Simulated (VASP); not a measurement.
# GdCd2 (P6/mmm) in VASP: single point with PBEsol

Aim: the single point of GdCd2 with PBEsol.

Program: VASP 6.6.1. These are calculated values, not measurements. Logs are shortened: lines on timing, memory, paths and dates and some standing lists are left out, and cuts for length are marked.

## 1. The cell of the first run

The structure is hexagonal, space group P6/mmm (No. 191). The conventional cell has a = 5.246 Å, b = 5.246 Å, c = 3.678 Å, α = 90.00°, β = 90.00°, γ = 120.00°. Gd (site symmetry 6/mmm) has 12 Cd at 3.54 Å and 2 Gd at 3.68 Å within 4.7 Å. Cd (site symmetry -6m2) has 5 Cd at 3.03 to 3.68 Å and 6 Gd at 3.54 Å within 4.0 Å.

## 2. Single point, PBEsol, collinear spin, ferromagnetic start (29.22 Å³/atom)

Contents of INCAR:

```
ALGO = Normal
EDIFF = 1E-6
ENCUT = 520
GGA = PS
ISIF = 2
ISMEAR = -1
ISPIN = 2
LASPH = T
LCHARG = T
LELF = T
LMAXMIX = 6
LORBIT = 11
LREAL = F
LVHAR = T
LWAVE = F
MAGMOM = 7 0 0
NBANDS = 32
NELM = 150
PREC = Accurate
SIGMA = 0.03
```

Contents of KPOINTS:

```
k-points
0
Gamma
  8 8 10
```

Contents of POSCAR:

```
GdCd2
1.0
    5.2462429256      0.0000000000      0.0000000000
   -2.6231214628      4.5433796480      0.0000000000
    0.0000000000      0.0000000000      3.6782397959
Gd Cd
1 2
Direct
    0.0000000000      0.0000000000      0.0000000000
    0.6666666667      0.3333333333      0.5000000000
    0.3333333333      0.6666666667      0.5000000000
```

Potentials or basis: VASP PAW PBE potentials, release 64 (Gd, Cd).

Launch:

```
$ cat potpaw_PBE.64/Gd/POTCAR potpaw_PBE.64/Cd/POTCAR > POTCAR
$ mpirun -np 1 vasp_std > vasp.out
```

OUTCAR:

```text
EDIFF = 1E-6
   ENCUT = 520
   GGA = PS
   ISIF = 2
   ISMEAR = -1
   ISPIN = 2
   LASPH = T
   LORBIT = 11
   LREAL = F
   NELM = 150
   PREC = Accurate

 ion  position               nearest neighbor table
   1  0.000  0.000  0.000-   2 3.54   3 3.54   2 3.54   3 3.54   2 3.54   2 3.54   3 3.54   3 3.54
                             2 3.54   2 3.54   3 3.54   3 3.54
   2  0.667  0.333  0.500-   3 3.03   3 3.03   3 3.03   1 3.54   1 3.54   1 3.54   1 3.54   1 3.54
                             1 3.54
   3  0.333  0.667  0.500-   2 3.03   2 3.03   2 3.03   1 3.54   1 3.54   1 3.54   1 3.54   1 3.54
                             1 3.54

  LATTYP: Found a hexagonal cell.
 ALAT       =     5.2462429256
 C/A-ratio  =     0.7011188479

  Lattice vectors:

 A1 = (   5.2462429256,   0.0000000000,   0.0000000000)
 A2 = (  -2.6231214628,   4.5433796480,   0.0000000000)
 A3 = (   0.0000000000,   0.0000000000,   3.6782397959)

Analysis of symmetry for initial positions (statically):
=====================================================================
 Subroutine PRICEL returns:
 Original cell was already a primitive cell.

 Routine SETGRP: Setting up the symmetry group for a
 hexagonal supercell.

 Subroutine GETGRP returns: Found 24 space group operations
 (whereof 24 operations were pure point group operations)
 out of a pool of 24 trial point group operations.

The static configuration has the point symmetry D_6h.

Analysis of symmetry for dynamics (positions and initial velocities):
=====================================================================
 Subroutine PRICEL returns:
 Original cell was already a primitive cell.

 Routine SETGRP: Setting up the symmetry group for a
 hexagonal supercell.

 Subroutine GETGRP returns: Found 24 space group operations
 (whereof 24 operations were pure point group operations)
 out of a pool of 24 trial point group operations.

The dynamic configuration has the point symmetry D_6h.

Analysis of structural, dynamic, and magnetic symmetry:
=====================================================================
 Subroutine PRICEL returns:
 Original cell was already a primitive cell.

 Routine SETGRP: Setting up the symmetry group for a
 hexagonal supercell.

 Subroutine GETGRP returns: Found 24 space group operations
 (whereof 24 operations were pure point group operations)
 out of a pool of 24 trial point group operations.

The overall configuration has the point symmetry D_6h.

 Subroutine INISYM returns: Found 24 space group operations
 (whereof 24 operations are pure point group operations),
 and found     1 'primitive' translations

----------------------------------------------------------------------------------------

                                     Primitive cell

  volume of cell :      87.6733

  direct lattice vectors                    reciprocal lattice vectors
     5.246242926  0.000000000  0.000000000     0.190612599  0.110050235  0.000000000
    -2.623121463  4.543379648  0.000000000     0.000000000  0.220100471  0.000000000
     0.000000000  0.000000000  3.678239796     0.000000000  0.000000000  0.271869170

  length of vectors
     5.246242926  5.246242926  3.678239796     0.220100471  0.220100471  0.271869170

  position of ions in fractional coordinates (direct lattice)
     0.000000000  0.000000000  0.000000000
     0.666666667  0.333333333  0.500000000
     0.333333333  0.666666667  0.500000000

  ion indices of the primitive-cell ions
   primitive index   ion index
                 1           1
                 2           2
                 3           3

----------------------------------------------------------------------------------------

 KPOINTS: k-points

Automatic generation of k-mesh.
 Grid dimensions read from file:
 generate k-points for:    8    8   10

 Generating k-lattice:

  Cartesian coordinates                     Fractional coordinates (reciprocal lattice)
     0.023826575  0.013756279  0.000000000     0.125000000  0.000000000  0.000000000
     0.000000000  0.027512559  0.000000000     0.000000000  0.125000000  0.000000000
     0.000000000  0.000000000  0.027186917     0.000000000  0.000000000  0.100000000

  Length of vectors
     0.027512559  0.027512559  0.027186917

  Shift w.r.t. Gamma in fractional coordinates (k-lattice)
     0.000000000  0.000000000  0.000000000

 Subroutine IBZKPT returns following result:
 ===========================================

 Found     60 irreducible k-points:

 Following reciprocal coordinates:
            Coordinates               Weight
  0.000000  0.000000  0.000000      1.000000
  0.125000  0.000000  0.000000      6.000000
  0.250000  0.000000  0.000000      6.000000
  0.375000 -0.000000  0.000000      6.000000
  0.500000  0.000000  0.000000      3.000000
  0.125000  0.125000  0.000000      6.000000
[... 16 lines left out ...]
  0.250000  0.000000  0.200000     12.000000
  0.375000 -0.000000  0.200000     12.000000
 [... further k-points ...]
   k-points           NKPTS =     60   k-points in BZ     NKDIM =     60   number of bands    NBANDS=     32
   number of dos      NEDOS =    301   number of ions     NIONS =      3
   total plane-waves  NPLWV =  44800
   dimension x,y,z NGX =    40 NGY =   40 NGZ =   28
   dimension x,y,z NGXF=    80 NGYF=   80 NGZF=   56
   ions per type =               1   2
   NGX,Y,Z   is equivalent  to a cutoff of  12.68, 12.68, 12.66 a.u.
   NGXF,Y,Z  is equivalent  to a cutoff of  25.35, 25.35, 25.31 a.u.
 SYSTEM =  unknown system
   PREC   = accura    normal or accurate (medium, high low for compatibility)
   ISTART =      0    job   : 0-new  1-cont  2-samecut
   ICHARG =      2    charge: 1-file 2-atom 10-const
   ISPIN  =      2    spin polarized calculation?
   LNONCOLLINEAR =      F non collinear calculations
   LSORBIT =      F    spin-orbit coupling
   LASPH  =      T    aspherical Exc in radial PAW
   ENCUT  =  520.0 eV  38.22 Ry    6.18 a.u.   9.75  9.75  6.84*2*pi/ulx,y,z
   NELM   =    150;   NELMIN=  2; NELMDL= -5     # of ELM steps
   EDIFF  = 0.1E-05   stopping-criterion for ELM
   LREAL  =      F    real-space projection
   EDIFFG = 0.1E-04   stopping-criterion for IOM
   NSW    =      0    number of steps for IOM
   IBRION =     -1    ionic relax: 0-MD 1-quasi-New 2-CG
   NFREE  =      0    steps in history (QN), initial steepest desc. (CG)
   ISIF   =      2    stress and relaxation
   ISYM   =      2    0-nonsym 1-usesym 2-fastsym
   POTIM  = 0.5000    time-step for ionic-motion
   TEBEG  =    0.0;   TEEND  =   0.0 temperature during run
   PSTRESS=    0.0 pullay stress
   NELECT =      42.0000    total number of electrons
   NUPDOWN=      -1.0000    fix difference up-down
   EMIN   =  10.00;   EMAX   =-10.00  energy-range for DOS
   EFERMI =   0.00;   METHOD = LEGACY
   ISMEAR =    -1;   SIGMA  =   0.03  broadening in eV -4-tet -1-fermi 0-gaus
   EFERMI_NEDOS =   21; number of points for ismear=-14 and -15
   IALGO  =     38    algorithm
   IMIX   =      4    mixing-type and parameters
     AMIX     =   0.40;   BMIX     =  1.00
     AMIX_MAG =   1.60;   BMIX_MAG =  1.00
  volume/ion in A,a.u.               =      29.22       197.22
  Fermi-wavevector in a.u.,A,eV,Ry     =   1.280960  2.420663 22.325222  1.640858
  Thomas-Fermi vector in A             =   2.413357
   LORBIT       =     11    0 simple, 1 ext, 2 COOP (PROOUT), +10 PAW based schemes
   GGA     = PS    functional components
   LHFCALC =     F    Hartree Fock is set to
   AEXX    =    0.0000 exact exchange contribution
   IVDW    =     0    specifies the selected vdW correction
   LEPSILON=     F    determine dielectric tensor
   LRPA    =     F    only Hartree local field effects (RPA)
 spin polarized calculation
  energy-cutoff  :      520.00
  volume of cell :       87.67
 maximum number of plane-waves:      2378
 NGX is ok and might be reduce to    40
   NGX = 19   NGY = 19   NGZ = 13

 number of electron      42.0000020 magnetization       7.3133201

 Free energy of the ion-electron system (eV)
  ---------------------------------------------------
  ext. energy  EPLUGINS =         0.00000000
  ---------------------------------------------------
  free energy    TOTEN  =       -15.06478034 eV

  energy without entropy =      -15.05467850  energy(sigma->0) =      -15.05972942

 E-fermi :   1.8839     XC(G=0): -10.0420

 val. band max:        1.8825058743   @ k =   0.2500   0.2500   0.5000
 cond. band min:       1.8844235982   @ k =   0.1250   0.0000   0.5000
 fundamental gap:      0.0019177239
 Fermi energy:         1.8839246991

 spin component 1

 k-point     1 :       0.0000    0.0000    0.0000
  band No.  band energies     occupation
      1     -43.7567      1.00000
      2     -21.1552      1.00000
      3     -21.1552      1.00000
      4     -20.9634      1.00000
      5      -6.8197      1.00000
      6      -6.5505      1.00000
[... 24 lines left out ...]
     31       6.7516      0.00000
     32       7.4427      0.00000
[... 774 lines left out ...]
      2     -21.1519      1.00000
      3     -21.1458      1.00000
      4     -21.0704      1.00000
      5      -6.8091      1.00000
      6      -6.7502      1.00000
[... 24 lines left out ...]
     31       6.6352      0.00000
     32       7.8475      0.00000

 [... further k-points ...]

 spin component 2

 k-point     1 :       0.0000    0.0000    0.0000
  band No.  band energies     occupation
      1     -40.6200      1.00000
      2     -18.8949      1.00000
      3     -18.8949      1.00000
      4     -18.6117      1.00000
      5      -6.8096      1.00000
      6      -6.5523      1.00000
[... 24 lines left out ...]
     31       6.9466      0.00000
     32       8.1429      0.00000
[... 774 lines left out ...]
      2     -18.8928      1.00000
      3     -18.8831      1.00000
      4     -18.7393      1.00000
      5      -6.8044      1.00000
      6      -6.7487      1.00000
[... 24 lines left out ...]
     31       7.2022      0.00000
     32       8.2734      0.00000

 [... further k-points ...]
[... 5 lines left out ...]
  --------------------------------------------------------------------------------------
  -------------------------------------------------------------------------------------
  Total       -4.6552148     -4.6552148     -3.5027616      0.0000000      0.0000000      0.0000000
  in kB      -85.0712556    -85.0712556    -64.0108657      0.0000000      0.0000000      0.0000000
  external PRESSURE =     -78.0511256 kB  Pullay stress =       0.0000000 kB

 VOLUME and BASIS-vectors are now :
 -----------------------------------------------------------------------------
  energy-cutoff  :      520.00
  volume of cell :       87.67
      direct lattice vectors                 reciprocal lattice vectors
     5.246242926  0.000000000  0.000000000     0.190612599  0.110050235  0.000000000
    -2.623121463  4.543379648  0.000000000     0.000000000  0.220100471  0.000000000
     0.000000000  0.000000000  3.678239796     0.000000000  0.000000000  0.271869170

 POSITION                                       TOTAL-FORCE (eV/Angst)
 -----------------------------------------------------------------------------------
      0.00000      0.00000      0.00000         0.000000      0.000000      0.000000
      2.62312      1.51446      1.83912        -0.000000      0.000000      0.000000
     -0.00000      3.02892      1.83912        -0.000000     -0.000000     -0.000000
 -----------------------------------------------------------------------------------
    total drift:                               -0.000000     -0.000000      0.000000

  FREE ENERGIE OF THE ION-ELECTRON SYSTEM (eV)
  ---------------------------------------------------
  free  energy   TOTEN  =       -15.0647803446 eV

  energy  without entropy=      -15.0546785026  energy(sigma->0) =      -15.05972942

 total charge

# of ion       s       p       d       f       tot
--------------------------------------------------
    1        2.034   5.570   0.432   7.074  15.109
    2        0.544   0.290   9.456   0.000  10.289
    3        0.544   0.290   9.456   0.000  10.289
--------------------------------------------------
tot          3.122   6.149  19.343   7.074  35.688

 magnetization (x)

# of ion       s       p       d       f       tot
--------------------------------------------------
    1        0.003  -0.065   0.151   6.732   6.821
    2       -0.012   0.007   0.004   0.000  -0.001
    3       -0.012   0.007   0.004   0.000  -0.001
--------------------------------------------------
tot         -0.021  -0.051   0.158   6.732   6.818
```

Wall time 13 min (1 thread of Intel Xeon 8259CL, shared host); peak memory 0.43 GiB.

Results:

| Property | Result |
| --- | --- |
| Free energy | -15.0648 eV |
| Pressure | -7.8 GPa |
| Net moment | 7.31 μB per cell |
| Site moments | Gd +6.82; Cd -0.00 μB |
| Valence electrons inside the program's atomic spheres | Gd 15.11; Cd 10.29 |

Stress tensor (GPa, compression positive):
```
-8.51  0.00  0.00
 0.00 -8.51  0.00
 0.00  0.00 -6.40
```

Levels at points of the mesh, in eV from the Fermi level:
Spin up:
```
           k point  band 22  band 23  band 24  band 25  band 26  band 27  band 28  band 29
(0.00, 0.00, 0.00)    -4.88    -0.79    -0.79    -0.51     0.76     2.96     2.96     3.09
(0.50, 0.00, 0.00)    -4.69    -4.53    -1.06    -0.35     1.15     1.55     2.24     2.96
(0.00, 0.00, 0.50)    -3.98    -2.80     0.24     0.24     1.58     1.58     2.71     2.71
(0.50, 0.00, 0.50)    -3.53    -1.83    -1.04    -0.78    -0.54     2.04     2.27     3.07
```
Spin down:
```tsv
k point	band 13	band 14	band 15	band 16	band 17	band 18	band 19	band 20	band 21	band 22
(0.00, 0.00, 0.00)	-8.10	-8.10	-6.54	-0.45	-0.45	-0.08	0.20	0.20	0.25	0.28
(0.50, 0.00, 0.00)	-8.02	-7.96	-4.59	-4.29	-0.34	-0.31	0.21	0.22	0.23	0.27
(0.00, 0.00, 0.50)	-8.17	-7.92	-3.90	-2.55	0.12	0.12	0.18	0.23	0.26	0.33
(0.50, 0.00, 0.50)	-7.94	-7.88	-3.37	-1.75	-0.60	-0.45	-0.44	0.22	0.23	0.23
```

Caveat: the cell stands under tension; the PAW data sets were made with another functional, which shifts forces and pressure a little; spin-orbit coupling is left out, which moves the levels of the heavy elements; semilocal functionals describe open f shells poorly, which spoils levels, moments and volumes.
